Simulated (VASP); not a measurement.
# La2NiO4 (I4/mmm) in VASP: single point with r2SCAN

Aim: the single point of La2NiO4 with r2SCAN.

Everything below comes from runs of VASP 6.6.1. Logs are shortened: lines on timing, memory, paths and dates and some standing lists are left out, and cuts for length are marked.

### Step 1. The cell of the first run

It takes space group I4/mmm (No. 139, tetragonal). Conventional cell: a = 3.877 Å, b = 3.877 Å, c = 12.687 Å, α = 90.00°, β = 90.00°, γ = 90.00°. La (site symmetry 4mm) has 9 O at 2.32 to 2.79 Å within 3.1 Å. Within 2.6 Å of Ni (site symmetry 4/mmm) lie 6 O at 1.94 to 2.28 Å. Within 2.8 Å of O (site symmetry mmm) lie 2 Ni at 1.94 Å and 4 La at 2.61 Å and 4 O at 2.74 Å. O (site symmetry 4mm) has 1 Ni at 2.28 Å and 5 La at 2.32 to 2.79 Å and 4 O at 2.99 Å within 3.0 Å.

### Step 2. Single point, r2SCAN

POSCAR

```
La2NiO4
1.0
   -1.9386649000      1.9386649000      6.3436756800
    1.9386649000     -1.9386649000      6.3436756800
    1.9386649000      1.9386649000     -6.3436756800
La Ni O
2 1 4
Direct
    0.3625000000      0.3625000000      0.0000000000
    0.6375000000      0.6375000000      0.0000000000
    0.0000000000      0.0000000000      0.0000000000
    0.5000000000      0.0000000000      0.5000000000
    0.0000000000      0.5000000000      0.5000000000
    0.1797000000      0.1797000000      0.0000000000
    0.8203000000      0.8203000000      0.0000000000
```

INCAR.step1

```
SYSTEM = La2NiO4
PREC = Accurate
ENCUT = 520
ISMEAR = -1
SIGMA = 0.0283
LREAL = .FALSE.
LASPH = .TRUE.
NELM = 100
NBANDS = 37
GGA = PE
ALGO = Normal
EDIFF = 1E-4
LWAVE = .TRUE.
LCHARG = .FALSE.
```

INCAR.step2

```
SYSTEM = La2NiO4
PREC = Accurate
ENCUT = 520
EDIFF = 1E-7
ISMEAR = -1
SIGMA = 0.0283
LREAL = .FALSE.
LASPH = .TRUE.
NELM = 100
ALGO = Normal
ISIF = 2
LWAVE = .FALSE.
LCHARG = .FALSE.
METAGGA = R2SCAN
LMIXTAU = .TRUE.
NBANDS = 37
ISTART = 1
```

KPOINTS

```
regular mesh
0
G
  7 7 7
  0 0 0
```

Potentials or basis: VASP PAW PBE potentials, release 64 (La, Ni, O).

Run with:

```
cat potpaw_PBE.64/La/POTCAR potpaw_PBE.64/Ni/POTCAR potpaw_PBE.64/O/POTCAR > POTCAR
cp INCAR.step1 INCAR
mpirun -np 1 vasp_std > vasp.out
cp INCAR.step2 INCAR
mpirun -np 1 vasp_std > vasp.out
```

OUTCAR:

```text
SYSTEM = La2NiO4
   PREC = Accurate
   ENCUT = 520
   EDIFF = 1E-7
   ISMEAR = -1
   LREAL = .FALSE.
   LASPH = .TRUE.
   NELM = 100
   ISIF = 2
   METAGGA = R2SCAN
   ISTART = 1

 ion  position               nearest neighbor table
   1  0.362  0.362  0.000-   6 2.32   4 2.61   5 2.61   4 2.61   5 2.61   7 2.79   7 2.79   7 2.79
                             7 2.79   3 3.25   3 3.25   3 3.25   3 3.25   2 3.49
   2  0.638  0.638  0.000-   7 2.32   5 2.61   4 2.61   4 2.61   5 2.61   6 2.79   6 2.79   6 2.79
                             6 2.79   3 3.25   3 3.25   3 3.25   3 3.25   1 3.49
   3  0.000  0.000  0.000-   4 1.94   5 1.94   5 1.94   4 1.94   6 2.28   7 2.28   2 3.25   1 3.25
                             2 3.25   1 3.25   2 3.25   1 3.25   2 3.25   1 3.25
   4  0.500  0.000  0.500-   3 1.94   3 1.94   2 2.61   2 2.61   1 2.61   1 2.61
   5  0.000  0.500  0.500-   3 1.94   3 1.94   2 2.61   2 2.61   1 2.61   1 2.61
   6  0.180  0.180  0.000-   3 2.28   1 2.32   2 2.79   2 2.79   2 2.79   2 2.79
   7  0.820  0.820  0.000-   3 2.28   2 2.32   1 2.79   1 2.79   1 2.79   1 2.79

  LATTYP: Found a body centered tetragonal cell.
 ALAT       =     3.8773298000
 C/A-ratio  =     3.2721878237

  Lattice vectors:

 A1 = (  -1.9386649000,   1.9386649000,   6.3436756800)
 A2 = (   1.9386649000,  -1.9386649000,   6.3436756800)
 A3 = (   1.9386649000,   1.9386649000,  -6.3436756800)

Analysis of symmetry for initial positions (statically):
=====================================================================
 Subroutine PRICEL returns:
 Original cell was already a primitive cell.

 Routine SETGRP: Setting up the symmetry group for a
 body centered tetragonal supercell.

 Subroutine GETGRP returns: Found 16 space group operations
 (whereof 16 operations were pure point group operations)
 out of a pool of 16 trial point group operations.

The static configuration has the point symmetry D_4h.

Analysis of symmetry for dynamics (positions and initial velocities):
=====================================================================
 Subroutine PRICEL returns:
 Original cell was already a primitive cell.

 Routine SETGRP: Setting up the symmetry group for a
 body centered tetragonal supercell.

 Subroutine GETGRP returns: Found 16 space group operations
 (whereof 16 operations were pure point group operations)
 out of a pool of 16 trial point group operations.

The dynamic configuration has the point symmetry D_4h.

 Subroutine INISYM returns: Found 16 space group operations
 (whereof 16 operations are pure point group operations),
 and found     1 'primitive' translations

----------------------------------------------------------------------------------------

                                     Primitive cell

  volume of cell :      95.3688

  direct lattice vectors                    reciprocal lattice vectors
    -1.938664900  1.938664900  6.343675680     0.000000000  0.257909451  0.078818657
     1.938664900 -1.938664900  6.343675680     0.257909451  0.000000000  0.078818657
     1.938664900  1.938664900 -6.343675680     0.257909451  0.257909451  0.000000000

  length of vectors
     6.910793321  6.910793321  6.910793321     0.269684382  0.269684382  0.364739043

  position of ions in fractional coordinates (direct lattice)
     0.362500000  0.362500000  0.000000000
     0.637500000  0.637500000  0.000000000
     0.000000000  0.000000000  0.000000000
     0.500000000  0.000000000  0.500000000
     0.000000000  0.500000000  0.500000000
     0.179700000  0.179700000  0.000000000
     0.820300000  0.820300000  0.000000000

  ion indices of the primitive-cell ions
   primitive index   ion index
                 1           1
                 2           2
                 3           3
                 4           4
                 5           5
                 6           6
                 7           7

----------------------------------------------------------------------------------------

 KPOINTS: regular mesh

Automatic generation of k-mesh.
 Grid dimensions read from file:
 generate k-points for:    7    7    7

 Generating k-lattice:

  Cartesian coordinates                     Fractional coordinates (reciprocal lattice)
     0.000000000  0.036844207  0.011259808     0.142857143  0.000000000  0.000000000
     0.036844207  0.000000000  0.011259808     0.000000000  0.142857143  0.000000000
     0.036844207  0.036844207  0.000000000     0.000000000  0.000000000  0.142857143

  Length of vectors
     0.038526340  0.038526340  0.052105578

  Shift w.r.t. Gamma in fractional coordinates (k-lattice)
     0.000000000  0.000000000  0.000000000

 Subroutine IBZKPT returns following result:
 ===========================================

 Found     40 irreducible k-points:

 Following reciprocal coordinates:
            Coordinates               Weight
  0.000000  0.000000  0.000000      1.000000
  0.142857  0.000000  0.000000      8.000000
  0.285714  0.000000 -0.000000      8.000000
  0.428571  0.000000 -0.000000      8.000000
  0.142857  0.142857  0.000000      8.000000
  0.285714  0.142857 -0.000000     16.000000
[... 16 lines left out ...]
 -0.142857  0.285714  0.142857      8.000000
 -0.428571  0.428571  0.142857      8.000000
 [... further k-points ...]
   k-points           NKPTS =     40   k-points in BZ     NKDIM =     40   number of bands    NBANDS=     37
   number of dos      NEDOS =    301   number of ions     NIONS =      7
   total plane-waves  NPLWV = 157464
   dimension x,y,z NGX =    54 NGY =   54 NGZ =   54
   dimension x,y,z NGXF=   108 NGYF=  108 NGZF=  108
   ions per type =               2   1   4
   NGX,Y,Z   is equivalent  to a cutoff of  12.99, 12.99, 12.99 a.u.
   NGXF,Y,Z  is equivalent  to a cutoff of  25.98, 25.98, 25.98 a.u.
 SYSTEM =  La2NiO4
   PREC   = accura    normal or accurate (medium, high low for compatibility)
   ISTART =      1    job   : 0-new  1-cont  2-samecut
   ICHARG =      0    charge: 1-file 2-atom 10-const
   ISPIN  =      1    spin polarized calculation?
   LNONCOLLINEAR =      F non collinear calculations
   LSORBIT =      F    spin-orbit coupling
   LASPH  =      T    aspherical Exc in radial PAW
   ENCUT  =  520.0 eV  38.22 Ry    6.18 a.u.  12.85 12.85 12.85*2*pi/ulx,y,z
   NELM   =    100;   NELMIN=  2; NELMDL=  0     # of ELM steps
   EDIFF  = 0.1E-06   stopping-criterion for ELM
   LREAL  =      F    real-space projection
   EDIFFG = 0.1E-05   stopping-criterion for IOM
   NSW    =      0    number of steps for IOM
   IBRION =     -1    ionic relax: 0-MD 1-quasi-New 2-CG
   NFREE  =      0    steps in history (QN), initial steepest desc. (CG)
   ISIF   =      2    stress and relaxation
   ISYM   =      2    0-nonsym 1-usesym 2-fastsym
   POTIM  = 0.5000    time-step for ionic-motion
   TEBEG  =    0.0;   TEEND  =   0.0 temperature during run
   PSTRESS=    0.0 pullay stress
   NELECT =      56.0000    total number of electrons
   NUPDOWN=      -1.0000    fix difference up-down
   EMIN   =  10.00;   EMAX   =-10.00  energy-range for DOS
   EFERMI =   0.00;   METHOD = LEGACY
   ISMEAR =    -1;   SIGMA  =   0.03  broadening in eV -4-tet -1-fermi 0-gaus
   EFERMI_NEDOS =   21; number of points for ismear=-14 and -15
   IALGO  =     38    algorithm
   IMIX   =      4    mixing-type and parameters
     AMIX     =   0.40;   BMIX     =  1.00
     AMIX_MAG =   1.60;   BMIX_MAG =  1.00
  volume/ion in A,a.u.               =      13.62        91.94
  Fermi-wavevector in a.u.,A,eV,Ry     =   1.370888  2.590603 25.569896  1.879334
  Thomas-Fermi vector in A             =   2.496634
   LORBIT       =      0    0 simple, 1 ext, 2 COOP (PROOUT), +10 PAW based schemes
   METAGGA = R2SCAN    functional components
   LHFCALC =     F    Hartree Fock is set to
   AEXX    =    0.0000 exact exchange contribution
   IVDW    =     0    specifies the selected vdW correction
   LEPSILON=     F    determine dielectric tensor
   LRPA    =     F    only Hartree local field effects (RPA)
 non-spin polarized calculation
  energy-cutoff  :      520.00
  volume of cell :       95.37
 maximum number of plane-waves:      2589
 NGX is ok and might be reduce to    54
   NGX = 25   NGY = 25   NGZ = 25

 number of electron      56.0000003 magnetization

 Free energy of the ion-electron system (eV)
  ---------------------------------------------------
  ext. energy  EPLUGINS =         0.00000000
  ---------------------------------------------------
  free energy    TOTEN  =      -115.48043551 eV

  energy without entropy =     -115.47197532  energy(sigma->0) =     -115.47620541

 E-fermi :   9.0589     XC(G=0): -11.8750

 val. band max:        9.0404618201   @ k =   0.2857   0.1429   0.1429
 cond. band min:       9.0766096949   @ k =   0.4286   0.2857  -0.0000
 fundamental gap:      0.0361478748
 Fermi energy:         9.0589407758

 k-point     1 :       0.0000    0.0000    0.0000
  band No.  band energies     occupation
      1     -24.7898      2.00000
      2     -24.5813      2.00000
      3     -12.3878      2.00000
      4     -10.8348      2.00000
      5     -10.7386      2.00000
      6     -10.5386      2.00000
[... 29 lines left out ...]
     36      11.8432      0.00000
     37      12.0141      0.00000

 k-point     2 :       0.1429    0.0000    0.0000
  band No.  band energies     occupation
      1     -24.7699      2.00000
      2     -24.5787      2.00000
      3     -12.3045      2.00000
      4     -11.0248      2.00000
      5     -10.7532      2.00000
      6     -10.6189      2.00000
[... 29 lines left out ...]
     36      11.9089      0.00000
     37      12.0096      0.00000
[... 838 lines left out ...]
     36      11.9547      0.00000
     37      11.9753      0.00000

 k-point    24 :      -0.4286    0.4286    0.1429
  band No.  band energies     occupation
      1     -24.6297      2.00000
      2     -24.5607      2.00000
      3     -11.8919      2.00000
      4     -11.4689      2.00000
      5     -10.9270      2.00000
      6     -10.5910      2.00000
[... 29 lines left out ...]
     36      11.8119      0.00000
     37      11.8851      0.00000

 [... further k-points ...]

------------------------ aborting loop because EDIFF is reached ----------------------------------------

  FORCE on cell =-STRESS in cart. coord.  units (eV):
  Direction    XX          YY          ZZ          XY          YZ          ZX
  --------------------------------------------------------------------------------------
  -------------------------------------------------------------------------------------
  Total       -3.9329015     -3.9329015     -0.6992808      0.0000000     -0.0000000      0.0000000
  in kB      -66.0719611    -66.0719611    -11.7477772      0.0000000     -0.0000000      0.0000000
  external PRESSURE =     -47.9638998 kB  Pullay stress =       0.0000000 kB

 VOLUME and BASIS-vectors are now :
 -----------------------------------------------------------------------------
  energy-cutoff  :      520.00
  volume of cell :       95.37
      direct lattice vectors                 reciprocal lattice vectors
    -1.938664900  1.938664900  6.343675680     0.000000000  0.257909451  0.078818657
     1.938664900 -1.938664900  6.343675680     0.257909451  0.000000000  0.078818657
     1.938664900  1.938664900 -6.343675680     0.257909451  0.257909451  0.000000000

 POSITION                                       TOTAL-FORCE (eV/Angst)
 -----------------------------------------------------------------------------------
      0.00000      0.00000      4.59916         0.000000      0.000000      0.261865
      0.00000      0.00000      8.08819         0.000000      0.000000     -0.261865
      0.00000      0.00000      0.00000        -0.000000     -0.000000     -0.000000
      0.00000      1.93866      0.00000        -0.000000     -0.000000     -0.000000
      1.93866      0.00000      0.00000        -0.000000     -0.000000     -0.000000
      0.00000      0.00000      2.27992        -0.000000     -0.000000      0.103701
      0.00000      0.00000     10.40743        -0.000000     -0.000000     -0.103701
 -----------------------------------------------------------------------------------
    total drift:                               -0.000000     -0.000000      0.000000

  FREE ENERGIE OF THE ION-ELECTRON SYSTEM (eV)
  ---------------------------------------------------
  free  energy   TOTEN  =      -115.4804355095 eV

  energy  without entropy=     -115.4719753192  energy(sigma->0) =     -115.47620541
```

It took 26 min on 1 thread of Intel Xeon Platinum 8488C (Sapphire Rapids), shared host; peak memory 0.51 GiB.

Results:

| Quantity | Value |
| --- | --- |
| Free energy | -115.4804 eV |
| Pressure | -4.8 GPa |
| Largest force | 0.262 eV/Å |
| Band gap on the k mesh | zero (bands 28 and 29 overlap by 0.69 eV) |

Forces on the atoms (eV/Å):
```
La   0.000  0.000  0.262
La   0.000  0.000 -0.262
Ni   0.000  0.000  0.000
O    0.000  0.000  0.000
O    0.000  0.000  0.000
O    0.000  0.000  0.104
O    0.000  0.000 -0.104
```

Levels at points of the mesh, in eV from the Fermi level:
```csv
k point,band 24,band 25,band 26,band 27,band 28,band 29,band 30,band 31,band 32,band 33
"(0.00, 0.00, 0.00)",-2.66,-2.57,-1.94,-1.94,-1.01,-0.58,1.05,1.96,2.11,2.63
```

Caveat: the stress differs along the axes, from -7 to -1 GPa; the PAW data sets were made with another functional, which shifts forces and pressure a little; spin-orbit coupling is left out, which moves the levels of the heavy elements; the run has no spin polarisation; semilocal functionals often make such compounds metallic where correlation or magnetic order opens a gap, which also shifts bond lengths.

The gap in the log of VASP goes by the Fermi energy; the results here count the filled bands.